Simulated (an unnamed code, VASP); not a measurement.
# EuS in two plane-wave programs

One calculation is typed for both programs; each brings its own data sets and cutoff. How far apart do they land?

Method: plane waves, with VASP 6.6.1 beside it; single point at PBEsol, DFT+U, in the unnamed code.

The database entry behind the starting cell differs from later determinations by our own check (0.1 to 0.3 % short, probably kX units), so it need not match the best structure at ambient conditions.

## 1. The starting structure

The structure is cubic, space group Fm-3m (No. 225). The conventional cell has a = 5.957 Å, b = 5.957 Å, c = 5.957 Å, α = 90.00°, β = 90.00°, γ = 90.00°. Nearest to Eu lie 6 S at 2.98 Å. Nearest to S lie 6 Eu at 2.98 Å. Farther neighbours and most contacts between anions are not listed.

## 2. VASP: single point, PBEsol, DFT+U

With cell and atoms fixed, the geometry can't cause a difference; cores, projectors, grids and the points listed under the comparison can.

Lines of VASP's logs that name or quote its potential files are left out.

The input, INCAR:

```
SYSTEM = EuS
PREC = Accurate
ENCUT = 450
EDIFF = 1E-06
NELM = 150
ISMEAR = 0
SIGMA = 0.05
LREAL = .FALSE.
ALGO = Normal
GGA = PS
NBANDS = 23
ISPIN = 2
MAGMOM = 7 0
LDAU = .TRUE.
LDAUTYPE = 2
LDAUL = 3 -1
LDAUU = 7 0
LDAUJ = 0 0
LDAUPRINT = 1
LASPH = .TRUE.
LMAXMIX = 6
AMIX = 0.2
BMIX = 1E-04
AMIX_MAG = 0.8
BMIX_MAG = 1E-04
LORBIT = 11
LWAVE = .FALSE.
LCHARG = .FALSE.
KPAR = 4
ISIF = 2
```

The input, POSCAR:

```
EuS
1.0
    0.0000000000      2.9785000000      2.9785000000
    2.9785000000      0.0000000000      2.9785000000
    2.9785000000      2.9785000000      0.0000000000
Eu S
1 1
Direct
    0.0000000000      0.0000000000      0.0000000000
    0.5000000000      0.5000000000      0.5000000000
```

The input, KPOINTS:

```
Automatic mesh
0
Gamma
7 7 7
0 0 0
```

The projector-augmented-wave data sets are Eu and S (PBE family, release 64).

Run with:

```sh
mpirun -np 4 vasp_std
```

Numbers of over 12 decimals in the logs are rounded to 6 here.

Log:

```text
[banner, memory and clock lines left out]
running    4 mpi-ranks, on    1 nodes
 distrk:  each k-point on    1 cores,    4 groups
 distr:  one band on    1 cores,    1 groups

 POSCAR found type information on POSCAR EuS
 POSCAR found :  2 types and       2 ions
|                                                                             |
|               ----> ADVICE to this user running VASP <----                  |
|                                                                             |
|     You enforced a specific xc type in the INCAR file but a different       |
|     [... a line on the potential file left out ...]
|     I HOPE YOU KNOW WHAT YOU ARE DOING!                                     |
|                                                                             |

 LDA part: xc-table for (Slater+PW92), standard interpolation
 POSCAR, INCAR and KPOINTS ok, starting setup
 FFT: planning ... GRIDC
 FFT: planning ... GRID_SOFT
 FFT: planning ... GRID
 WAVECAR not read
 entering main loop
       N       E                     dE             d eps       ncg     rms          rms(c)
DAV:   1     0.139008118323E+03    0.13901E+03   -0.80092E+03  2560   0.375E+03
DAV:   2     0.662192149129E+01   -0.13239E+03   -0.11745E+03  2586   0.383E+02
DAV:   3    -0.103462847856E+02   -0.16968E+02   -0.16717E+02  2567   0.957E+01
DAV:   4    -0.129944005011E+02   -0.26481E+01   -0.26350E+01  3508   0.229E+01
DAV:   5    -0.130756252715E+02   -0.81225E-01   -0.81180E-01  3020   0.578E+00    0.314E+01
DAV:   6    -0.196268039803E+02   -0.65512E+01   -0.93115E-01  3010   0.203E+01    0.164E+01
DAV:   7    -0.195893684978E+02    0.37435E-01   -0.86145E-01  3148   0.192E+01    0.121E+01
DAV:   8    -0.195708429245E+02    0.18526E-01   -0.20699E-01  3099   0.106E+01    0.102E+01
DAV:   9    -0.195755334532E+02   -0.46905E-02   -0.34091E-02  3256   0.201E+00    0.837E+00
DAV:  10    -0.195814340606E+02   -0.59006E-02   -0.66745E-03  3099   0.175E+00    0.453E+00
DAV:  11    -0.195856185375E+02   -0.41845E-02   -0.31023E-02  2422   0.446E+00    0.376E+00
DAV:  12    -0.195843753286E+02    0.12432E-02   -0.10886E-02  2768   0.253E+00    0.233E-01
DAV:  13    -0.195843737540E+02    0.15747E-05   -0.69198E-04  3334   0.307E-01    0.265E-01
DAV:  14    -0.195843693693E+02    0.43847E-05   -0.56473E-05  3329   0.106E-01    0.135E-01
DAV:  15    -0.195843713929E+02   -0.20236E-05   -0.30446E-05  2821   0.567E-02    0.845E-02
DAV:  16    -0.195843720546E+02   -0.66177E-06   -0.58772E-06  3060   0.290E-02
   1 F= -.19584372E+02 E0= -.19584372E+02  d E =-.768823E-17  mag=     7.0000
```

Parts of OUTCAR (step 2):

```text
ion  position               nearest neighbor table
   1  0.000  0.000  0.000-   2 2.98   2 2.98   2 2.98   2 2.98   2 2.98   2 2.98
   2  0.500  0.500  0.500-   1 2.98   1 2.98   1 2.98   1 2.98   1 2.98   1 2.98

  LATTYP: Found a face centered cubic cell.
 ALAT       =     5.9570000000

 Subroutine GETGRP returns: Found 48 space group operations
 (whereof 48 operations were pure point group operations)

The static configuration has the point symmetry O_h .

 Found     20 irreducible k-points:

   k-points           NKPTS =     20   k-points in BZ     NKDIM =     20   number of bands    NBANDS=     23

   dimension x,y,z NGX =    30 NGY =   30 NGZ =   30
   dimension x,y,z NGXF=    60 NGYF=   60 NGZF=   60

   ENCUT  =  450.0 eV  33.07 Ry    5.75 a.u.   7.29  7.29  7.29*2*pi/ulx,y,z

   NELECT =      23.0000    total number of electrons

 k-points in reciprocal lattice and weights: Automatic mesh
   0.00000000  0.00000000  0.00000000       0.003
   0.14285714  0.00000000  0.00000000       0.023
   0.28571429  0.00000000  0.00000000       0.023
   0.42857143  0.00000000  0.00000000       0.023
   0.14285714  0.14285714  0.00000000       0.017
   0.28571429  0.14285714  0.00000000       0.070
   0.42857143  0.14285714  0.00000000       0.070
  -0.42857143  0.14285714  0.00000000       0.070
  -0.28571429  0.14285714  0.00000000       0.070
[...]
-0.42857143  0.42857143  0.14285714       0.070
  -0.28571429  0.42857143  0.14285714       0.070

atom =   1  type =  1  l = 3

 onsite density matrix

spin component  1

  0.9761 -0.0000 -0.0008  0.0000  0.0000 -0.0000 -0.0000
 -0.0000  0.9765 -0.0000 -0.0000  0.0000 -0.0000 -0.0000
 -0.0008 -0.0000  0.9765  0.0000 -0.0000 -0.0000 -0.0000
  0.0000 -0.0000  0.0000  0.9755  0.0000 -0.0000  0.0000
  0.0000  0.0000 -0.0000  0.0000  0.9765  0.0000  0.0008
 -0.0000 -0.0000 -0.0000 -0.0000  0.0000  0.9770 -0.0000
 -0.0000 -0.0000 -0.0000  0.0000  0.0008 -0.0000  0.9761

spin component  2

  0.0017  0.0000  0.0008  0.0000  0.0000  0.0000  0.0000
  0.0000 -0.0000  0.0000 -0.0000  0.0000 -0.0000  0.0000
  0.0008  0.0000  0.0013 -0.0000  0.0000  0.0000  0.0000
  0.0000 -0.0000 -0.0000  0.0024 -0.0000  0.0000 -0.0000
  0.0000  0.0000  0.0000 -0.0000  0.0013 -0.0000 -0.0008
  0.0000 -0.0000  0.0000  0.0000 -0.0000  0.0006  0.0000
  0.0000  0.0000  0.0000 -0.0000 -0.0008  0.0000  0.0017

 occupancies and eigenvectors

  o = -0.0000  v =  0.0000  0.0000  0.0000  0.0000  0.0000  0.0000  0.0000 -0.0000 -1.0000  0.0000 -0.0000  0.0000 -0.0000  0.0000      0.0000  0.0000  0.0000  0.0000  0.0000  0.0000  0.0000  0.0000  0.0000  0.0000  0.0000  0.0000  0.0000  0.0000
  o =  0.0006  v =  0.0000  0.0000  0.0000  0.0000  0.0000  0.0000  0.0000 -0.0000  0.0000  0.0000  0.0000  0.7906  0.0004  0.6124      0.0000  0.0000  0.0000  0.0000  0.0000  0.0000  0.0000  0.0000  0.0000  0.0000  0.0000  0.0000  0.0000  0.0000
  o =  0.0006  v =  0.0000  0.0000  0.0000  0.0000  0.0000  0.0000  0.0000 -0.0005  0.0000  0.0006  0.0000  0.0003 -1.0000  0.0003      0.0000  0.0000  0.0000  0.0000  0.0000  0.0000  0.0000  0.0000  0.0000  0.0000  0.0000  0.0000  0.0000  0.0000
  o =  0.0006  v =  0.0000  0.0000  0.0000  0.0000  0.0000  0.0000  0.0000  0.6124 -0.0000 -0.7906 -0.0000  0.0000 -0.0008  0.0000      0.0000  0.0000  0.0000  0.0000  0.0000  0.0000  0.0000  0.0000  0.0000  0.0000  0.0000  0.0000  0.0000  0.0000
  o =  0.0024  v =  0.0000  0.0000  0.0000  0.0000  0.0000  0.0000  0.0000 -0.0003 -0.0000 -0.0003  1.0000 -0.0001  0.0000  0.0001      0.0000  0.0000  0.0000  0.0000  0.0000  0.0000  0.0000  0.0000  0.0000  0.0000  0.0000  0.0000  0.0000  0.0000
  o =  0.0024  v =  0.0000  0.0000  0.0000  0.0000  0.0000  0.0000  0.0000 -0.0003  0.0000 -0.0003 -0.0002 -0.6124  0.0000  0.7906      0.0000  0.0000  0.0000  0.0000  0.0000  0.0000  0.0000  0.0000  0.0000  0.0000  0.0000  0.0000  0.0000  0.0000
  o =  0.0024  v =  0.0000  0.0000  0.0000  0.0000  0.0000  0.0000  0.0000  0.7906  0.0000  0.6124  0.0004 -0.0003  0.0000  0.0003      0.0000  0.0000  0.0000  0.0000  0.0000  0.0000  0.0000  0.0000  0.0000  0.0000  0.0000  0.0000  0.0000  0.0000
  o =  0.9755  v = -0.7906  0.0000 -0.6124  0.0005  0.0002 -0.0000 -0.0003  0.0000  0.0000  0.0000  0.0000  0.0000  0.0000  0.0000      0.0000  0.0000  0.0000  0.0000  0.0000  0.0000  0.0000  0.0000  0.0000  0.0000  0.0000  0.0000  0.0000  0.0000
  o =  0.9755  v = -0.0001  0.0000 -0.0001  0.3914 -0.5635  0.0000  0.7275  0.0000  0.0000  0.0000  0.0000  0.0000  0.0000  0.0000      0.0000  0.0000  0.0000  0.0000  0.0000  0.0000  0.0000  0.0000  0.0000  0.0000  0.0000  0.0000  0.0000  0.0000
  o =  0.9755  v =  0.0004  0.0000  0.0003  0.9202  0.2397  0.0000 -0.3094  0.0000  0.0000  0.0000  0.0000  0.0000  0.0000  0.0000      0.0000  0.0000  0.0000  0.0000  0.0000  0.0000  0.0000  0.0000  0.0000  0.0000  0.0000  0.0000  0.0000  0.0000
  o =  0.9765  v =  0.0000  1.0000 -0.0000 -0.0000 -0.0000 -0.0000 -0.0000  0.0000  0.0000  0.0000  0.0000  0.0000  0.0000  0.0000      0.0000  0.0000  0.0000  0.0000  0.0000  0.0000  0.0000  0.0000  0.0000  0.0000  0.0000  0.0000  0.0000  0.0000
  o =  0.9770  v = -0.0194  0.0000  0.0250 -0.0000 -0.1717  0.9756 -0.1330  0.0000  0.0000  0.0000  0.0000  0.0000  0.0000  0.0000      0.0000  0.0000  0.0000  0.0000  0.0000  0.0000  0.0000  0.0000  0.0000  0.0000  0.0000  0.0000  0.0000  0.0000
  o =  0.9770  v =  0.6107 -0.0000 -0.7884  0.0000 -0.0565  0.0164 -0.0438  0.0000  0.0000  0.0000  0.0000  0.0000  0.0000  0.0000      0.0000  0.0000  0.0000  0.0000  0.0000  0.0000  0.0000  0.0000  0.0000  0.0000  0.0000  0.0000  0.0000  0.0000
  o =  0.9770  v =  0.0405 -0.0000 -0.0523 -0.0000  0.7696  0.2188  0.5962  0.0000  0.0000  0.0000  0.0000  0.0000  0.0000  0.0000      0.0000  0.0000  0.0000  0.0000  0.0000  0.0000  0.0000  0.0000  0.0000  0.0000  0.0000  0.0000  0.0000  0.0000

 average (electrostatic) potential at core
       1 -36.9415       2 -87.7441

 E-fermi :   3.2258

 spin component 1
 k-point     1 :       0.0000    0.0000    0.0000
  band No.  band energies     occupation
    ...
     11       2.2136      1.00000
     12       2.2136      1.00000
     13       2.8929      1.00000
     14       2.8929      1.00000
     15       2.8929      1.00000
     16       5.0138      0.00000
     17       5.3966      0.00000
     18       5.3966      0.00000
     19       5.3966      0.00000
     20       6.3023      0.00000
    ...

 k-point     2 :       0.1429    0.0000    0.0000
  band No.  band energies     occupation
    ...
     11       2.1902      1.00000
     12       2.2143      1.00000
     13       2.5367      1.00000
     14       2.6337      1.00000
     15       2.6337      1.00000
     16       5.3904      0.00000
     17       5.7602      0.00000
     18       5.7602      0.00000
     19       6.0953      0.00000
     20       7.0046      0.00000
    ...

 k-point     3 :       0.2857    0.0000    0.0000
  band No.  band energies     occupation
    ...
     11       2.1450      1.00000
     12       2.2160      1.00000
     13       2.2828      1.00000
     14       2.3217      1.00000
     15       2.3217      1.00000
     16       5.8026      0.00000
     17       6.6901      0.00000
     18       6.6902      0.00000
     19       7.6648      0.00000
     20       8.5945      0.00000
    ...

 k-point     4 :       0.4286    0.0000    0.0000
  band No.  band energies     occupation
    ...
     11       2.1113      1.00000
     12       2.1954      1.00000
     13       2.1954      1.00000
     14       2.2132      1.00000
     15       2.2173      1.00000
     16       6.6743      0.00000
     17       7.8367      0.00000
     18       7.8367      0.00000
     19       7.9210      0.00000
     20      10.2898      0.00000
    ...

 k-point     5 :       0.1429    0.1429    0.0000
  band No.  band energies     occupation
    ...
     11       2.1915      1.00000
     12       2.1953      1.00000
     13       2.4108      1.00000
     14       2.7205      1.00000
     15       2.7205      1.00000
     16       4.8950      0.00000
     17       5.6673      0.00000
     18       6.2575      0.00000
     19       6.2575      0.00000
     20       6.4964      0.00000
    ...

 k-point     6 :       0.2857    0.1429    0.0000
  band No.  band energies     occupation
    ...
     11       2.1628      1.00000
     12       2.1964      1.00000
     13       2.2603      1.00000
     14       2.4324      1.00000
     15       2.4930      1.00000
     16       4.9317      0.00000
     17       6.5361      0.00000
     18       7.0301      0.00000
     19       7.2248      0.00000
     20       7.4681      0.00000
    ...

  Total       -0.5569101     -0.5569101     -0.5569101      0.0000000      0.0000000      0.0000000
  in kB      -16.8839046    -16.8839046    -16.8839046      0.0000000      0.0000000      0.0000000
  external PRESSURE =     -16.8839046 kB  Pullay stress =       0.0000000 kB

  energy-cutoff  :      450.00
  volume of cell :       52.85
      direct lattice vectors                 reciprocal lattice vectors
     0.000000000  2.978500000  2.978500000    -0.167869733  0.167869733  0.167869733
     2.978500000  0.000000000  2.978500000     0.167869733 -0.167869733  0.167869733
     2.978500000  2.978500000  0.000000000     0.167869733  0.167869733 -0.167869733

 POSITION                                       TOTAL-FORCE (eV/Angst)
 -----------------------------------------------------------------------------------
      0.00000      0.00000      0.00000        -0.000000     -0.000000     -0.000000
      2.97850      2.97850      2.97850         0.000000      0.000000      0.000000
 -----------------------------------------------------------------------------------
    total drift:                               -0.000000      0.000000      0.000000

  FREE ENERGIE OF THE ION-ELECTRON SYSTEM (eV)
  ---------------------------------------------------
  free  energy   TOTEN  =       -19.5843720546 eV

  energy  without entropy=      -19.5843720546  energy(sigma->0) =      -19.58437205

 total charge
# of ion       s       p       d       f       tot
--------------------------------------------------
    1        2.025   5.758   0.246   6.835  14.864
    2        1.312   2.424   0.000   0.000   3.736
--------------------------------------------------
tot          3.338   8.181   0.246   6.835  18.600

 magnetization (x)
# of ion       s       p       d       f       tot
--------------------------------------------------
    1       -0.013  -0.105   0.043   6.818   6.742
    2       -0.006  -0.057   0.000   0.000  -0.063
--------------------------------------------------
tot         -0.019  -0.162   0.043   6.818   6.680

[... 6 further parts left out ...]
```

The cell holds one magnetic atom, so no antiferromagnetic order fits into it.

[end of part 1 of 3]

[Lines on the potential files, build, host, timing and source positions are cut from VASP's logs without a mark.]

[Logs are printed without paths, hosts, clocks, repeated set-up lines and the standing remarks that a program may print on its own settings, such as how far it seeks lower states.]

[Hosts, paths, dates, database ids (printed as entryN), source tags and the programs' standing remarks are cut or masked in the printed files.]
